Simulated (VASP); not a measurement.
# IrRu (P-6m2) in VASP: notebook, part 2 of 2

VASP 6.6.1. The steps go on from the part before.

### Step 3. Single point, r2SCAN, collinear spin, ferromagnetic start

POSCAR reads:

```
IrRu
1.0
    2.7249110840      0.0000000000      0.0000000000
   -1.3624555420      2.3598422218      0.0000000000
    0.0000000000      0.0000000000      4.3306976446
Ru Ir
1 1
Direct
    0.6666666667      0.3333333333      0.0000000000
    0.0000000000      0.0000000000      0.5000000000
```

INCAR.step1 reads:

```
SYSTEM = IrRu
ALGO = Normal
EDIFF = 1E-4
ENCUT = 520
GGA = PE
ISMEAR = -1
ISPIN = 2
LASPH = .TRUE.
LCHARG = .FALSE.
LMAXMIX = 4
LREAL = .FALSE.
LWAVE = .TRUE.
MAGMOM = 1.5 0.8
NBANDS = 22
NELM = 150
PREC = Accurate
SIGMA = 0.1
```

INCAR.step2 reads:

```
SYSTEM = IrRu
ALGO = Normal
EDIFF = 1E-6
ENCUT = 520
ISIF = 2
ISMEAR = -1
ISPIN = 2
ISTART = 1
LASPH = .TRUE.
LCHARG = .TRUE.
LELF = .TRUE.
LMAXMIX = 4
LMIXTAU = .TRUE.
LORBIT = 11
LREAL = .FALSE.
LVHAR = .TRUE.
LWAVE = .FALSE.
MAGMOM = 1.5 0.8
METAGGA = R2SCAN
NBANDS = 22
NELM = 150
PREC = Accurate
SIGMA = 0.1
```

KPOINTS reads:

```
k-points
0
G
  12 12 7
  0 0 0
```

Potentials or basis: VASP PAW PBE potentials, release 64 (Ru_pv, Ir).

Launch:

```sh
$ cat potpaw_PBE.64/Ru_pv/POTCAR potpaw_PBE.64/Ir/POTCAR > POTCAR
$ cp INCAR.step1 INCAR
$ mpirun -np 1 vasp_std > vasp.out
$ cp INCAR.step2 INCAR
$ mpirun -np 1 vasp_std > vasp.out
```

OUTCAR:

```text
SYSTEM = IrRu
   EDIFF = 1E-6
   ENCUT = 520
   ISIF = 2
   ISMEAR = -1
   ISPIN = 2
   ISTART = 1
   LASPH = .TRUE.
   LORBIT = 11
   LREAL = .FALSE.
   METAGGA = R2SCAN
   NELM = 150
   PREC = Accurate

 ion  position               nearest neighbor table
   1  0.667  0.333  0.000-   2 2.68   2 2.68   2 2.68   2 2.68   2 2.68   2 2.68
   2  0.000  0.000  0.500-   1 2.68   1 2.68   1 2.68   1 2.68   1 2.68   1 2.68

  LATTYP: Found a hexagonal cell.
 ALAT       =     2.7249110840
 C/A-ratio  =     1.5892987004

  Lattice vectors:

 A1 = (   2.7249110840,   0.0000000000,   0.0000000000)
 A2 = (  -1.3624555420,   2.3598422218,   0.0000000000)
 A3 = (   0.0000000000,   0.0000000000,   4.3306976446)

Analysis of symmetry for initial positions (statically):
=====================================================================
 Subroutine PRICEL returns:
 Original cell was already a primitive cell.

 Routine SETGRP: Setting up the symmetry group for a
 hexagonal supercell.

 Subroutine GETGRP returns: Found 12 space group operations
 (whereof 12 operations were pure point group operations)
 out of a pool of 24 trial point group operations.

The static configuration has the point symmetry D_3h.

Analysis of symmetry for dynamics (positions and initial velocities):
=====================================================================
 Subroutine PRICEL returns:
 Original cell was already a primitive cell.

 Routine SETGRP: Setting up the symmetry group for a
 hexagonal supercell.

 Subroutine GETGRP returns: Found 12 space group operations
 (whereof 12 operations were pure point group operations)
 out of a pool of 24 trial point group operations.

The dynamic configuration has the point symmetry D_3h.

Analysis of structural, dynamic, and magnetic symmetry:
=====================================================================
 Subroutine PRICEL returns:
 Original cell was already a primitive cell.

 Routine SETGRP: Setting up the symmetry group for a
[... 141 lines left out ...]
   NGX = 11   NGY = 11   NGZ = 17

 number of electron      23.0000006 magnetization      -0.0000001

 number of electron      23.0000006 magnetization       0.0000003

 Free energy of the ion-electron system (eV)
  ---------------------------------------------------
  ext. energy  EPLUGINS =         0.00000000
  ---------------------------------------------------
  free energy    TOTEN  =       -77.88297959 eV

  energy without entropy =      -77.81972333  energy(sigma->0) =      -77.85135146

 E-fermi :  11.5068     XC(G=0): -15.3386

 val. band max:       11.5012292212   @ k =   0.1667   0.0000   0.4286
 cond. band min:      11.5145259565   @ k =   0.2500   0.0833   0.2857
 fundamental gap:      0.0132967354
 Fermi energy:        11.5067877045

 spin component 1

 k-point     1 :       0.0000    0.0000    0.0000
  band No.  band energies     occupation
      1     -33.2224      1.00000
      2     -32.7091      1.00000
      3     -32.7091      1.00000
      4       1.0595      1.00000
      5       4.1423      1.00000
      6       7.7767      1.00000
[... 589 lines left out ...]
     21      29.6641      0.00000
     22      32.1129      0.00000

 [... further k-points ...]

 spin component 2

 k-point     1 :       0.0000    0.0000    0.0000
  band No.  band energies     occupation
      1     -33.2224      1.00000
      2     -32.7091      1.00000
      3     -32.7091      1.00000
      4       1.0595      1.00000
      5       4.1423      1.00000
      6       7.7767      1.00000
[... 589 lines left out ...]
     21      29.6641      0.00000
     22      32.1129      0.00000

 [... further k-points ...]
[... 5 lines left out ...]
  --------------------------------------------------------------------------------------
  -------------------------------------------------------------------------------------
  Total        0.0511203      0.0511203      0.1020496      0.0000000     -0.0000000      0.0000000
  in kB        2.9411045      2.9411045      5.8712274      0.0000000     -0.0000000      0.0000000
  external PRESSURE =       3.9178121 kB  Pullay stress =       0.0000000 kB

 VOLUME and BASIS-vectors are now :
 -----------------------------------------------------------------------------
  energy-cutoff  :      520.00
  volume of cell :       27.85
      direct lattice vectors                 reciprocal lattice vectors
     2.724911084  0.000000000  0.000000000     0.366984452  0.211878572  0.000000000
    -1.362455542  2.359842222  0.000000000     0.000000000  0.423757144  0.000000000
     0.000000000  0.000000000  4.330697645     0.000000000  0.000000000  0.230909678

 POSITION                                       TOTAL-FORCE (eV/Angst)
 -----------------------------------------------------------------------------------
      1.36246      0.78661      0.00000         0.000000     -0.000000      0.000000
      0.00000      0.00000      2.16535        -0.000000      0.000000      0.000000
 -----------------------------------------------------------------------------------
    total drift:                               -0.000000      0.000000      0.000000

  FREE ENERGIE OF THE ION-ELECTRON SYSTEM (eV)
  ---------------------------------------------------
  free  energy   TOTEN  =       -77.8829795929 eV

  energy  without entropy=      -77.8197233322  energy(sigma->0) =      -77.85135146

 total charge

# of ion       s       p       d       tot
------------------------------------------
    1        0.384   6.310   5.946  12.640
    2        0.705   0.758   6.949   8.413
--------------------------------------------------
tot          1.088   7.068  12.896  21.052

 magnetization (x)

# of ion       s       p       d       tot
------------------------------------------
    1        0.000   0.000  -0.000  -0.000
    2       -0.000   0.000  -0.000  -0.000
--------------------------------------------------
tot          0.000   0.000  -0.000  -0.000
```

OSZICAR.step1:

```text
N       E                     dE             d eps       ncg     rms          rms(c)
DAV:   1     0.212192176410E+03    0.21219E+03   -0.12417E+04  6688   0.108E+03
DAV:   2    -0.138891785735E+02   -0.22608E+03   -0.21472E+03  6958   0.342E+02
DAV:   3    -0.191212702247E+02   -0.52321E+01   -0.51870E+01  8300   0.593E+01
DAV:   4    -0.191726997203E+02   -0.51429E-01   -0.51312E-01  7352   0.565E+00
DAV:   5    -0.191736036668E+02   -0.90395E-03   -0.90392E-03  7456   0.767E-01    0.202E+01
DAV:   6    -0.184596890330E+02    0.71391E+00   -0.37931E+00  8210   0.172E+01    0.840E+00
DAV:   7    -0.188579417117E+02   -0.39825E+00   -0.87022E+00  8228   0.180E+01    0.702E+00
DAV:   8    -0.181738259302E+02    0.68412E+00   -0.42518E+00  7902   0.132E+01    0.138E+00
DAV:   9    -0.181720748345E+02    0.17511E-02   -0.38695E-02  7138   0.143E+00    0.632E-01
DAV:  10    -0.181695255253E+02    0.25493E-02   -0.17540E-03  7810   0.377E-01    0.205E-01
DAV:  11    -0.181691549760E+02    0.37055E-03   -0.33836E-04  6802   0.147E-01    0.557E-02
DAV:  12    -0.181691591881E+02   -0.42121E-05   -0.53438E-05  3734   0.530E-02
   1 F= -.18169159E+02 E0= -.18136310E+02  d E =-.656978E-01  mag=    -0.0002
```

Run time: 2.2 min. Hardware: 1 thread of Intel Xeon 6975P-C (Granite Rapids), shared host; peak memory 0.2 GiB.

Results:

```yaml
Free_energy: -77.8830 eV
Pressure: 0.4 GPa
Net_moment: 0.00 μB per cell
Valence_electrons_inside_the_program's_atomic_spheres: Ru 12.64; Ir 8.41
```

Stress tensor (GPa, compression positive):
```
0.29 0.00 0.00
0.00 0.29 0.00
0.00 0.00 0.59
```

Levels at points of the mesh, in eV from the Fermi level:
Spin up:
| k point | band 9 | band 10 | band 11 | band 12 | band 13 | band 14 |
| --- | --- | --- | --- | --- | --- | --- |
| (0.00, 0.00, 0.00) | -2.44 | -2.44 | -2.18 | -2.18 | 0.24 | 0.68 |
| (0.50, 0.00, 0.00) | -2.84 | -2.35 | 0.86 | 1.44 | 1.48 | 3.47 |
Spin down:
```csv
k point,band 9,band 10,band 11,band 12,band 13,band 14
"(0.00, 0.00, 0.00)",-2.44,-2.44,-2.18,-2.18,0.24,0.68
"(0.50, 0.00, 0.00)",-2.84,-2.35,0.86,1.44,1.48,3.47
```

Caveat: an empty level that is flat over the whole mesh marks a ghost state of the potentials, not a band; the PAW data sets were made with another functional, which shifts forces and pressure a little; spin-orbit coupling is left out, which moves the levels of the heavy elements.

### Step 4. Single point, r2SCAN, collinear spin

POSCAR is that of step 3.

INCAR.step1 reads:

```
SYSTEM = IrRu
PREC = Accurate
ENCUT = 520
ISMEAR = -1
SIGMA = 0.1
LREAL = .FALSE.
LASPH = .TRUE.
NELM = 150
ISPIN = 2
MAGMOM = 0.1 0.1
NUPDOWN = 0.2
LMAXMIX = 4
NBANDS = 22
GGA = PE
ALGO = Normal
EDIFF = 1E-4
LWAVE = .TRUE.
LCHARG = .FALSE.
```

INCAR.step2 reads:

```
SYSTEM = IrRu
PREC = Accurate
ENCUT = 520
EDIFF = 1E-7
ISMEAR = -1
SIGMA = 0.1
LREAL = .FALSE.
LASPH = .TRUE.
NELM = 150
ALGO = Normal
ISIF = 2
LWAVE = .FALSE.
LCHARG = .TRUE.
ISPIN = 2
MAGMOM = 0.1 0.1
LORBIT = 11
NUPDOWN = 0.2
LMAXMIX = 4
METAGGA = R2SCAN
LMIXTAU = .TRUE.
LELF = .TRUE.
LVHAR = .TRUE.
NBANDS = 22
ISTART = 1
```

KPOINTS reads:

```
Automatic mesh
0
G
  12 12 7
  0 0 0
```

Launch:

```sh
$ cat potpaw_PBE.64/Ru_pv/POTCAR potpaw_PBE.64/Ir/POTCAR > POTCAR
$ cp INCAR.step1 INCAR
$ mpirun -np 1 vasp_std > vasp.out
$ cp INCAR.step2 INCAR
$ mpirun -np 1 vasp_std > vasp.out
```

It took 2 min on 1 thread of Intel Xeon 6975P-C (Granite Rapids), shared host; peak memory 0.2 GiB.

The run converged. Its results:

| Quantity | Value |
| --- | --- |
| Free energy | -77.8786 eV |
| Pressure | 0.5 GPa |
| Net moment | 0.20 μB per cell |
| Site moments | Ru +0.15; Ir +0.05 μB |
| Valence electrons inside the program's atomic spheres | Ru 12.64; Ir 8.41 |

Stress tensor (GPa, compression positive):
```
0.36 0.00 0.00
0.00 0.36 0.00
0.00 0.00 0.71
```

Caveat: the PAW data sets were made with another functional, which shifts forces and pressure a little; spin-orbit coupling is left out, which moves the levels of the heavy elements; the total moment is fixed, so each spin has its own Fermi level and the state may be an excited one.

### Step 5. The runs side by side

| spin | fixed moment (μB) | gap on the mesh (eV) | pressure (GPa) | moment (μB) |
| --- | --- | --- | --- | --- |
| off | - | none | 0.4 | - |
| collinear, ferromagnetic start | - | none | 0.4 | 0.00 |
| collinear | 0.2 | - | 0.5 | 0.20 |

Alike in all rows: task single point; level r2SCAN; potentials or basis VASP PAW PBE potentials, release 64 (Ru_pv, Ir); cell as given; k mesh 12 × 12 × 7; cutoff (eV) 520; smearing fermi-dirac 0.1 eV.

Caveats: the PAW data sets were made with another functional, which shifts forces and pressure a little; spin-orbit coupling is left out, which moves the levels of the heavy elements; an empty level that is flat over the whole mesh marks a ghost state of the potentials, not a band (at least some runs); the total moment is fixed, so each spin has its own Fermi level and the state may be an excited one (at least some runs).

Total energies depend on the potentials used, so only differences within one code and one set of settings carry meaning.
